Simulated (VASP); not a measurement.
Here is a VASP 6.6.1 calculation.

Contents of INCAR:

```
SYSTEM = Li2FeS2
ALGO = Normal ; EDIFF = 1E-7
EDIFFG = -0.01 ; ENCUT = 900
GGA = PE ; IBRION = 2
ISIF = 3 ; ISMEAR = -1
ISPIN = 2 ; LASPH = .TRUE.
LCHARG = .FALSE. ; LMAXMIX = 4
LORBIT = 11 ; LREAL = .FALSE.
LWAVE = .FALSE. ; MAGMOM = 3 0 0 0 0
NELM = 150 ; NSW = 60
PREC = Accurate ; SIGMA = 0.05
```

Contents of KPOINTS:

```
k-points
0
G
  6 6 4
  0 0 0
```

File POSCAR:

```
Li2FeS2
1.0
    3.8055859341      0.0000000000      0.0000000000
   -1.9027929670      3.2957340952      0.0000000000
    0.0000000000      0.0000000000      6.0849220000
Fe S Li
1 2 2
Direct
    0.0000000000      0.0000000000      0.0000000000
    0.6666666667      0.3333333333      0.2240730000
    0.3333333333      0.6666666667      0.7759270000
    0.6666666667      0.3333333333      0.6408380000
    0.3333333333      0.6666666667      0.3591620000
```

Potentials or basis: VASP PAW PBE potentials, release 64 (Fe, S, Li_sv).

The run is started by

```bash
$ cat potpaw_PBE.64/Fe/POTCAR potpaw_PBE.64/S/POTCAR potpaw_PBE.64/Li_sv/POTCAR > POTCAR
$ mpirun -np 1 vasp_std > vasp.out
```

(1) Predict the space group after relaxing (to 0.05 Å).

(2) Predict the site moments.

## Answers

(1) P-3m1 (No. 164).

(2) Fe +3.44; S +0.14; Li +0.01 μB.

Caveat: a cell with one magnetic atom can't hold antiferromagnetic order, which such compounds often take.

The PBE cell relaxation behind this (5 atoms in its input) took 9.2 min of wall time on one MPI rank of AMD EPYC 9R45 (Zen 5). The host was shared, so the time is rough.
